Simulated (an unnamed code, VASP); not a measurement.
# Cross-check of ZrS2 between VASP and the unnamed code, part 2 of 2

One calculation is typed for both programs; each brings its own data sets and cutoff. How far apart do they land?

VASP 6.6.1 and the unnamed code.

So far. Step 2 (VASP: band structure, HSE06, spin-orbit coupling): The k-mesh is coarse for exact exchange; levels may shift by about 0.1 eV on a finer one.

## Step 3: unnamed code: band structure, HSE06, spin-orbit coupling

Level of this step: the unnamed code beside VASP: Kohn-Sham DFT, plane waves, HSE06, spin-orbit coupling (unnamed code).

The unnamed code runs on its fully relativistic PAW (standard-fr) files.

The same cell, functional, mesh and smearing now go to the unnamed code, which takes its cutoff from its data sets.

The input, input.yaml:

```yaml
crystal:
  lattice:
    - [3.6614999931, 0.0, 0.0]
    - [-1.8307499965, 3.17095201, 0.0]
    - [0.0, 0.0, 5.827]
  atoms:
    - { symbol: Zr, position: [0.0, 0.0, 0.0] }
    - { symbol: S, position: [0.3333333333, 0.6666666667, 0.23790997] }
    - { symbol: S, position: [0.6666666667, 0.3333333333, 0.76209003] }
hamiltonian:
  xc: { exchange: pbe, correlation: pbe, exx: { coeff: 0.25, omega: 0.2 } }
  pseudopotentials: { kind: paw_fr }
magnetization:
  noncollinear: true
  spin_orbit: true
kpoints:
  mp_grid: { grid: [5, 5, 3] }
  band_path:
    path:
      - [0.0, 0.0, 0.0]
      - [0.11111, 0.0, 0.0]
      - [0.44444, 0.0, 0.0]
      - [0.38889, 0.22222, 0.0]
      - [0.18519, 0.18519, 0.0]
      - [0.0, 0.0, 0.11111]
      - [0.0, 0.0, 0.5]
      - [0.44444, 0.0, 0.5]
      - [0.5, 0.0, 0.5]
      - [0.38889, 0.22222, 0.5]
      - [0.18519, 0.18519, 0.5]
      - [0.5, 0.0, 0.38889]
      - [0.33333, 0.33333, 0.0]
      - [0.33333, 0.33333, 0.5]
    npoints: 1
scf:
  occupations: { method: gaussian, width: 0.03 }
  n_extra_bands: 14
output:
  forces: true
  stress: true
  eigenvalues: true
```

The run is started by

```console
dft run input.yaml --threads 4 --pin off --max-ram 9216MiB --backend cpu --events-out ev --progress --plain --runs-dir out
```

Numbers of over 12 decimals in the logs are rounded to 6 here.

What it wrote:

```text
Warning: output.stress: scf.convergence.dr2_threshold = 1e-7 eV (the SCF's general default) is looser than the 3e-10 eV advised for a printed stress (1e-10 eV for each atom of the cell: 3). What an SCF threshold leaves in a stress goes as its square root, and in the free energy as the threshold itself, and one threshold admits the most on a small cell: [figures from the program's tests cut] Set scf.convergence.dr2_threshold to 3e-10 eV or tighter. The threshold is an SCF's pass mark: one that does not reach it within its budget of iterations ends unconverged, or closes short of it on a stop that the run arms, and scf.convergence.dr2_threshold's page says what that costs each kind of run
Warning: output.stress: scf.exx.energy_threshold = 1e-6 eV is looser than the 3e-8 eV advised for a stress under a hybrid functional (1e-8 eV for each atom of the cell: 3). Every SCF of the exchange loop can meet its threshold on dr2 while the loop round them stops early: no threshold on dr2 bounds what that leaves in the stress. Set scf.exx.energy_threshold to 3e-8 eV or tighter. The threshold is the loop's pass mark: a loop that does not reach it within its budget of cycles ends unconverged, and scf.exx.energy_threshold's page has the law
scf.n_extra_bands = 14 over 24 filled bands (N_el = 24.0): the run solves 38 bands
Engine: dft, aarch64-unknown-linux-gnu
Pseudopotentials: kind: paw_fr
Pseudopotential: Zr, paw_fr, valence charge 12, recommended cutoff 420 eV (normal), Zr.paw#standard-fr
Pseudopotential: S, paw_fr, valence charge 6, recommended cutoff 420 eV (normal), S.paw#standard-fr
Functional definition: unnamed
  parameter a_1 = 0.25
  parameter omega_1 = 0.2/angstrom
  exchange = pbe_x + (-a_1)*pbe_x_sr(omega_1) + a_1*exact_x_sr(omega_1)
  correlation = pbe_c
non-collinear run that drives no moment, with spin-orbit: no starting moment large enough to seed its density (crystal.atoms[].spin), no starting occupations that ask for one, no magnetisation constraint and no magnetic field, so the semilocal B_xc is pinned to zero
Crystal: 3 atoms, lattice volume = 67.654 Å³
Basis set: ecut = 420 eV, 1327 PW (Γ), exchange–correlation on 50×50×80 points (8 copies of the dense FFT grid, shifted against one another)
Bands: 38, of which v1, the nominal top of the filled ones, is band 24 counted from 1 (23 counted from 0)
Symmetry: 12 space group operations + 12 with time reversal
Magnetic group: BNS 164.86 (UNI 1316), of the structure as read, at distance tolerance 4.1e-5 Å
k-points: 12 of 75
Projection manifold: j_resolved (fully-relativistic pseudo-atomic orbitals)
Non-local potential: Zr, projectors of the file, l = 0: 3, l = 1: 4, l = 2: 4, l = 3: 4
Non-local potential: S, projectors of the file, l = 0: 2, l = 1: 4, l = 2: 4
PAW form: soft (Blöchl's): semilocal exchange-correlation on the pseudo side does not see the compensation charge
PAW frozen core: Zr, regenerated for the run's functional, and the local potential with it (the file was generated under x = pbe(κ = 0.804, μ = 0.219515), c = pbe(β = 0.066725))
PAW frozen core: S, regenerated for the run's functional, and the local potential with it (the file was generated under x = pbe(κ = 0.804, μ = 0.219515), c = pbe(β = 0.066725))
PAW one-centre angular grid: Zr, 590 points (default); XC on 96 Gauss nodes
PAW one-centre angular grid: S, 110 points (default); XC on 64 Gauss nodes
Initial density: superposition of atomic densities (chi_scale 0.1, normalization cell, long waves kept (reshape's long-wave potential 0.05 eV rms))
Initial wavefunctions: pseudopotential atomic-orbital guess
Functional: x = pbe(κ = 0.804, μ = 0.219515), c = pbe(β = 0.066725), warm-up for x = pbe(κ = 0.804, μ = 0.219515) + 0.25 (exact − pbe) at short range (hse, ω = 0.2 Å⁻¹), c = pbe(β = 0.066725)
SCF iter   1: F=—  HF=-5994.465713 eV  |F-HF|=—  |Δ(HF+E_count)|=         —  Δρ=4.72e-2  dr2=4.86e0  dr2_m=0.00e0 (ungated)  ethr=1.00e-1  |M|=0.00e0 ∫|m|=0.00e0 μB  |m|>n=0.0e0 m-floor=0.0e0 τ_xc=0.0e0  β_m=0.30  ⟨swp⟩=5.0  Hψ=1640  notcnv=0
preconditioner: auto → none  [insulator: Δε(μ)=0.785 eV  Ē_g=9.467 eV  σ=0.030 eV  W_gap=1.00  n_scr=22 (ndim 8)  ℏωp=18.1 eV  f_vac=0.000  D(μ)=0.00/eV (n_scr^D=0)]
SCF iter   2: F=—  HF=-5993.513343 eV  |F-HF|=—  |Δ(HF+E_count)|=   9.52e-1  Δρ=2.57e-2  dr2=6.74e-1  dr2_m=0.00e0 (ungated)  ethr=2.03e-2  |M|=0.00e0 ∫|m|=0.00e0 μB  |m|>n=0.0e0 m-floor=0.0e0 τ_xc=0.0e0  β_m=0.28  ⟨swp⟩=3.9  Hψ=1198  notcnv=0  defer=2
SCF iter   3: F=—  HF=-5993.398132 eV  |F-HF|=—  |Δ(HF+E_count)|=   1.15e-1  Δρ=1.51e-2  dr2=1.15e-1  dr2_m=0.00e0 (ungated)  ethr=2.81e-3  |M|=0.00e0 ∫|m|=0.00e0 μB  |m|>n=0.0e0 m-floor=0.0e0 τ_xc=0.0e0  β_m=0.40  ⟨swp⟩=3.2  Hψ=1063  notcnv=0  defer=2
SCF iter   4: F=—  HF=-5993.396652 eV  |F-HF|=—  |Δ(HF+E_count)|=   1.48e-3  Δρ=6.02e-3  dr2=1.31e-2  dr2_m=0.00e0 (ungated)  ethr=4.78e-4  |M|=0.00e0 ∫|m|=0.00e0 μB  |m|>n=0.0e0 m-floor=0.0e0 τ_xc=0.0e0  β_m=0.57  ⟨swp⟩=3.2  Hψ=1017  notcnv=0  defer=2
iter 5 solved again at ethr=4.72e-6 eV; its pass at ethr=5.44e-5 eV (dr2=1.13e-3 eV) is discarded
[...]
SCF iter   6: F=—  HF=-5995.205614 eV  |F-HF|=—  |Δ(HF+E_count)|=   1.96e-5  Δρ=6.53e-5  dr2=6.38e-6  dr2_m=0.00e0 (ungated)  ethr=3.08e-8  |M|=0.00e0 ∫|m|=0.00e0 μB  |m|>n=0.0e0 m-floor=0.0e0 τ_xc=0.0e0  β_m=0.64  ⟨swp⟩=3.2  Hψ=1058  notcnv=0  defer=2
SCF iter   7: F=-5995.205611 eV  HF=-5995.205612 eV  |F-HF|=1.00e-6  |Δ(HF+E_count)|=   1.46e-6  Δρ=2.51e-5  dr2=1.93e-6  dr2_m=0.00e0 (ungated)  ethr=2.31e-8  |M|=0.00e0 ∫|m|=0.00e0 μB  |m|>n=0.0e0 m-floor=0.0e0 τ_xc=0.0e0  ⟨swp⟩=3.1  Hψ=891  notcnv=0  defer=2
SCF 2 stopped early in 7 iterations: F = -5995.205611 eV  dr2 = 1.93e-6
  Residual-converged pass: ⟨swp⟩=3.1  Hψ=1034  notcnv=0  max |occ|·‖R‖ = 6.0e-6 eV (tolerance 6.7e-6 eV)  dr2=1.94e-6  dr2_m=0.00e0 (ungated)  dr2_onsite=7.07e-9  max |Δocc| = 0.0e0
  greatest PAW one-centre occupation: 0.993 electrons in one spin orbital (limit 2), on the Zr atom at site 0 (counted from 0), in its partial waves of l = 0
hybrid outer 1: dexx = +1.157e-2 eV, tail = 1.07e-5 eV
Projection manifold: j_resolved (fully-relativistic pseudo-atomic orbitals)
Exchange kernel: α = 0.2500, screened, ω = 0.2000 Å⁻¹, Wigner–Seitz truncation, v(0) = 1122.4551 eV·Å³, q-mesh 5×5×3, nearest image of the exchange supercell L = 17.48 Å, pair-density grid 15×15×25, without the augmentation charges, whose exchange is taken in its separable form by FFT convolution over the k-point mesh (sized by the pseudopotential files, 24×24×40 at the most), smooth part of the exact exchange by density-matrix convolution
Frozen-core exchange: fock
SCF iter   1: F=—  HF=-5995.205521 eV  |F-HF|=—  |Δ(HF+E_count)|=         —  Δρ=3.38e-5  dr2=4.02e-7  dr2_m=0.00e0 (ungated)  ethr=2.22e-7  |M|=0.00e0 ∫|m|=0.00e0 μB  |m|>n=0.0e0 m-floor=0.0e0 τ_xc=0.0e0  β_m=0.30  ⟨swp⟩=5.8  Hψ=1274  notcnv=0
preconditioner: auto → none  [insulator: Δε(μ)=1.964 eV  Ē_g=11.196 eV  σ=0.030 eV  W_gap=1.00  n_scr=22 (ndim 8)  ℏωp=18.1 eV  f_vac=0.021  D(μ)=0.00/eV (n_scr^D=0)]
SCF iter   2: F=—  HF=-5995.205522 eV  |F-HF|=—  |Δ(HF+E_count)|=   4.27e-7  Δρ=2.73e-5  dr2=1.10e-6  dr2_m=0.00e0 (ungated)  ethr=1.50e-9  |M|=0.00e0 ∫|m|=0.00e0 μB  |m|>n=0.0e0 m-floor=0.0e0 τ_xc=0.0e0  β_m=0.30  ⟨swp⟩=3.5  Hψ=954  notcnv=0  defer=2
SCF iter   3: F=—  HF=-5995.205521 eV  |F-HF|=—  |Δ(HF+E_count)|=   2.37e-7  Δρ=1.34e-5  dr2=1.29e-7  dr2_m=0.00e0 (ungated)  ethr=1.50e-9  |M|=0.00e0 ∫|m|=0.00e0 μB  |m|>n=0.0e0 m-floor=0.0e0 τ_xc=0.0e0  β_m=0.65  ⟨swp⟩=3.2  Hψ=835  notcnv=0  defer=2
SCF iter   4: F=—  HF=-5995.205521 eV  |F-HF|=—  |Δ(HF+E_count)|=   2.21e-8  Δρ=8.46e-6  dr2=1.49e-7  dr2_m=0.00e0 (ungated)  ethr=4.58e-10  |M|=0.00e0 ∫|m|=0.00e0 μB  |m|>n=0.0e0 m-floor=0.0e0 τ_xc=0.0e0  β_m=0.54  ⟨swp⟩=3.2  Hψ=954  notcnv=0  defer=2
SCF iter   5: F=—  HF=-5995.205521 eV  |F-HF|=—  |Δ(HF+E_count)|=   2.56e-8  Δρ=4.17e-6  dr2=3.25e-8  dr2_m=0.00e0 (ungated)  ethr=4.58e-10  |M|=0.00e0 ∫|m|=0.00e0 μB  |m|>n=0.0e0 m-floor=0.0e0 τ_xc=0.0e0  β_m=0.77  ⟨swp⟩=2.0  Hψ=746  notcnv=0
SCF iter   6: F=—  HF=-5995.205521 eV  |F-HF|=—  |Δ(HF+E_count)|=   7.74e-9  Δρ=6.95e-7  dr2=1.47e-9  dr2_m=0.00e0 (ungated)  ethr=1.35e-10  |M|=0.00e0 ∫|m|=0.00e0 μB  |m|>n=0.0e0 m-floor=0.0e0 τ_xc=0.0e0  β_m=0.76  ⟨swp⟩=2.6  Hψ=821  notcnv=0
SCF iter   7: F=-5995.205521 eV  HF=-5995.205521 eV  |F-HF|=7.11e-10  |Δ(HF+E_count)|=   5.99e-9  Δρ=7.42e-7  dr2=8.49e-10  dr2_m=0.00e0 (ungated)  ethr=3.63e-12  |M|=0.00e0 ∫|m|=0.00e0 μB  |m|>n=0.0e0 m-floor=0.0e0 τ_xc=0.0e0  ⟨swp⟩=4.3  Hψ=1195  notcnv=0  defer=4
SCF 3 converged in 7 iterations: F = -5995.205521 eV  dr2 = 8.49e-10
  Residual-converged pass: ⟨swp⟩=2.2  Hψ=744  notcnv=0  max |occ|·‖R‖ = 5.4e-7 eV (tolerance 5.4e-7 eV)  dr2=8.59e-10  dr2_m=0.00e0 (ungated)  dr2_onsite=1.48e-11  max |Δocc| = 0.0e0
hybrid outer 2: dexx = +2.690e-7 eV, tail = 4.37e-9 eV, Δε = 5.68e-4 eV (about 1.16e-5 eV left of the loop's levels), ΔF = 1.62e-3 eV/Å (tail 3.03e-4)
NSCF: frozen V_eff on 14 k-points
hybrid SCF converged: 2 outer / 14 inner (+6 warm-up), last move |dexx| = 2.69e-7 eV, tail = 4.37e-9 eV
Magnetization: |M| = 0.0000 μB,  M = (+0.0000, +0.0000, +0.0000) μB
Absolute magnetization: 0.0000 μB (∫|m|)
  site 0: m = (+0.0000, +0.0000, +0.0000) μB, |m| = 0.0000 μB  (R = 1.04 Å)
  site 1: m = (+0.0000, +0.0000, +0.0000) μB, |m| = 0.0000 μB  (R = 1.04 Å)
  site 2: m = (+0.0000, +0.0000, +0.0000) μB, |m| = 0.0000 μB  (R = 1.04 Å)
Free energy (F): -5995.205521 eV
Frozen-core exchange: fock
Harris-Foulkes:  -5995.205521 eV  (|F-HF|=7.11e-10)
Internal energy: -5995.205521 eV  (E = F + TS)
E sigma→0 (E₀):  -5995.205521 eV
Fermi energy:    7.613455 eV
--- Per-component energies (eV) ---
  E_band       = -203.894795
  E_kinetic    = 548.309589
  E_local      = -1327.640198  (includes V_loc(G=0)·N_el)
  E_nonlocal   = 133.057102
  E_hartree    = 467.681444
  E_xc         = -286.847026
  E_vxc        = -294.151507  (∫ρ·V_xc dr)
  E_exx        = -54.699073  (= α·E_x^exact, valence–valence)
  E_paw        = -4172.154577  (= ΣΔE_a)
  E_vpaw       = -89.434160  (= ΣTr[D̂ρ^β])
  E_aug_tail   = 0.000025  (compensation charges beyond the density's cutoff)
  E_ewald      = -1302.336973
  E_core_change = -0.575834  (= ΣΔE_core)
  E_smearing   = -0.000000  (= −TS)
  E_closure    = 0.000000  (closes the sum)
  Σ components = -5995.205521   (vs F -5995.205521, Δ=9.09e-13)
--- Forces (eV/Å), atoms counted from 1 ---
  atom   1  Zr    -0.00000000    -0.00000000    -0.00000000
  atom   2  S      0.00000000     0.00000000     0.57460974
  atom   3  S     -0.00000000    -0.00000000    -0.57460974
  max |Σ_I F_I| component: 1.11e-16 eV/Å
--- Stress (GPa, compression-positive) ---
        3.773380       0.000000       0.000000
        0.000000       3.773380      -0.000000
        0.000000      -0.000000       5.276777
  P = ⅓ Tr σ = 4.2745 GPa (42.745 kbar)
--- Band table (eV; the first three rows and the last of 12) ---
  k-point 0: bands = [... 20 lower, 6.4901, 6.4901, 6.6318, 6.6318, 9.0398, 9.0398, 9.0534, 9.0534, ... 10 higher]
  k-point 1: bands = [... 20 lower, 6.2917, 6.2917, 6.3898, 6.3898, 9.0113, 9.0113, 9.0228, 9.0228, ... 10 higher]
  k-point 2: bands = [... 20 lower, 5.6218, 5.6218, 6.4888, 6.4888, 9.0987, 9.0987, 10.0724, 10.0724, ... 10 higher]
  k-point 11: bands = [... 20 lower, 4.4750, 4.4750, 5.1524, 5.1524, 9.3962, 9.3962, 10.8134, 10.8134, ... 10 higher]
```

It took 4.4 min on 4 threads of Arm Neoverse V1, shared host; peak memory 1.8 GiB; 16 min of CPU time.

In the SCF lines HF is the Harris–Foulkes energy and dr2 the Hartree energy of the density residual, in eV; the loop may stop once dr2 is under the threshold and the program's other checks hold. Hψ counts applications of the Hamiltonian.

## Step 4: Differences

Known differences besides the PAW data sets themselves: spin-orbit coupling enters by fully relativistic files in the unnamed code and inside the spheres in VASP; exact exchange at q = 0 is treated differently, which shows on coarse meshes; VASP keeps PBE cores, the unnamed code makes them for the functional; the cutoff is 420 eV in the unnamed code and 350 eV in VASP; VASP takes a coarser grid for exact exchange (PRECFOCK = Fast). Total energies have different zeros and are not compared.

The two programs side by side:

| quantity | unnamed code | VASP | difference |
| --- | --- | --- | --- |
| gap over the path points (eV) | 1.833 | 1.827 | +0.005 |

Forces (eV/Å; atoms numbered as in POSCAR):

| atom | unnamed code x, y, z | VASP x, y, z |
| --- | --- | --- |
| Zr1 | 0.000, 0.000, 0.000 | 0.000, 0.000, 0.000 |
| S2 | 0.000, 0.000, 0.575 | 0.000, 0.000, 0.582 |
| S3 | 0.000, 0.000, -0.575 | 0.000, 0.000, -0.582 |

Levels at points of the path, from each program's valence-band top (eV; 8 filled, then empty):

| k (reciprocal lattice) | unnamed code | VASP |
| --- | --- | --- |
| 0.000 0.000 0.000 | -3.47 -3.47 -0.29 -0.29 -0.17 -0.17 -0.03 -0.03 2.38 2.38 2.39 2.39 3.56 3.56 | -3.46 -3.46 -0.29 -0.29 -0.17 -0.17 -0.03 -0.03 2.38 2.38 2.39 2.39 3.56 3.56 |
| 0.111 0.000 0.000 | -3.38 -3.38 -1.06 -1.06 -0.57 -0.57 0.00 0.00 2.50 2.50 2.82 2.82 3.68 3.68 | -3.38 -3.38 -1.05 -1.05 -0.57 -0.57 0.00 0.00 2.50 2.50 2.82 2.82 3.67 3.67 |
| 0.444 0.000 0.000 | -3.00 -3.00 -2.81 -2.81 -1.90 -1.90 -1.55 -1.55 2.03 2.03 4.28 4.28 4.58 4.58 | -3.00 -3.00 -2.81 -2.81 -1.90 -1.90 -1.54 -1.54 2.02 2.02 4.29 4.29 4.59 4.59 |
| 0.389 0.222 0.000 | -3.13 -3.13 -2.48 -2.48 -2.45 -2.45 -1.71 -1.71 2.91 2.91 4.19 4.19 4.27 4.27 | -3.12 -3.12 -2.48 -2.48 -2.46 -2.46 -1.71 -1.71 2.91 2.91 4.20 4.20 4.28 4.28 |
| 0.185 0.185 0.000 | -3.62 -3.62 -2.77 -2.77 -2.11 -2.11 -0.76 -0.76 2.85 2.85 3.55 3.55 4.57 4.57 | -3.62 -3.62 -2.76 -2.76 -2.11 -2.11 -0.76 -0.76 2.85 2.85 3.55 3.55 4.58 4.58 |
| 0.000 0.000 0.111 | -3.46 -3.46 -0.33 -0.33 -0.21 -0.21 -0.19 -0.19 2.37 2.37 2.38 2.38 3.63 3.63 | -3.46 -3.46 -0.33 -0.33 -0.20 -0.20 -0.18 -0.18 2.37 2.37 2.39 2.39 3.62 3.62 |
| 0.000 0.000 0.500 | -3.43 -3.43 -1.92 -1.92 -0.41 -0.41 -0.31 -0.31 2.34 2.34 2.35 2.35 3.90 3.90 | -3.42 -3.42 -1.91 -1.91 -0.40 -0.40 -0.30 -0.30 2.34 2.34 2.35 2.35 3.89 3.89 |
| 0.444 0.000 0.500 | -3.15 -3.15 -2.47 -2.47 -1.33 -1.33 -0.95 -0.95 1.86 1.86 4.28 4.28 4.56 4.56 | -3.14 -3.14 -2.47 -2.47 -1.32 -1.32 -0.95 -0.95 1.86 1.86 4.28 4.28 4.56 4.56 |
| 0.500 0.000 0.500 | -3.16 -3.16 -2.55 -2.55 -1.31 -1.31 -0.92 -0.92 1.83 1.83 4.30 4.30 4.59 4.59 | -3.15 -3.15 -2.56 -2.56 -1.31 -1.31 -0.92 -0.92 1.83 1.83 4.30 4.30 4.59 4.59 |
| 0.389 0.222 0.500 | -3.00 -3.00 -2.62 -2.62 -2.12 -2.12 -1.54 -1.54 2.82 2.82 4.08 4.08 4.25 4.25 | -2.99 -2.99 -2.62 -2.62 -2.12 -2.12 -1.55 -1.55 2.82 2.82 4.08 4.08 4.25 4.25 |

The forces differ by 3.6 meV/Å r.m.s., which is 1.3 % of the r.m.s. force of 0.27 eV/Å (both taken over all components). Among the levels compared (up to four filled and three empty ones at each point), filled levels agree within 9 meV and empty ones within 9 meV.

## Step 5: What came out

| Quantity | Value |
| --- | --- |
| difference in gap over the path points (band structure, HSE06, spin-orbit coupling) | 0.0053 eV |

The difference in gap over the path points is 0.0053 eV (band structure, HSE06, spin-orbit coupling), within the 0.08 eV picked in this series as the mark of a large difference. Differences of this kind measure data sets and numerical settings, not the functional's error against experiment.

[Lines on the potential files, build, host, timing and source positions are cut from VASP's logs without a mark.]

[Logs are printed without paths, hosts, clocks, repeated set-up lines and the standing remarks that a program may print on its own settings, such as how far it seeks lower states.]

[Hosts, paths, dates, database ids (printed as entryN), source tags and the programs' standing remarks are cut or masked in the printed files.]
